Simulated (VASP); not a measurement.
HoN, 2 atoms in the cell. It takes space group Fm-3m (No. 225, cubic). The conventional cell has a = 4.870 Å, b = 4.870 Å, c = 4.870 Å, α = 90.00°, β = 90.00°, γ = 90.00°. Ho (site symmetry m-3m) has 6 N at 2.44 Å as nearest neighbours. N (site symmetry m-3m) is surrounded by 6 Ho at 2.44 Å. 

```yaml
Program: VASP 6.6.1
Task: single point
Functional: r2SCAN
Potentials_or_basis: VASP PAW PBE potentials, release 64 (Ho, N)
Cutoff: 900 eV
k_mesh: 8 × 8 × 8
Occupations: gaussian, width 0.02 eV
Spin: collinear spin, ferromagnetic start
Starting_moments: "[4.0, 0.0] μB"
Further_INCAR_settings: ADDGRID = False; ALGO = Normal; EDIFF = 1e-08
```

Potentials or basis: VASP PAW PBE potentials, release 64 (Ho, N).

Run with:

```console
$ cat potpaw_PBE.64/Ho/POTCAR potpaw_PBE.64/N/POTCAR > POTCAR
$ mpirun -np 1 vasp_std > vasp.out
```

Hardware: 1 thread of Intel(R) Xeon(R) Platinum 8488C (Sapphire Rapids) (shared host).

Problem. Estimate the wall time of this run.

Solution. It took 12 min on 1 thread of Intel(R) Xeon(R) Platinum 8488C (Sapphire Rapids), with other jobs on the host, peak memory 0.34 GiB. Counts: scf iterations 56, k points 29.
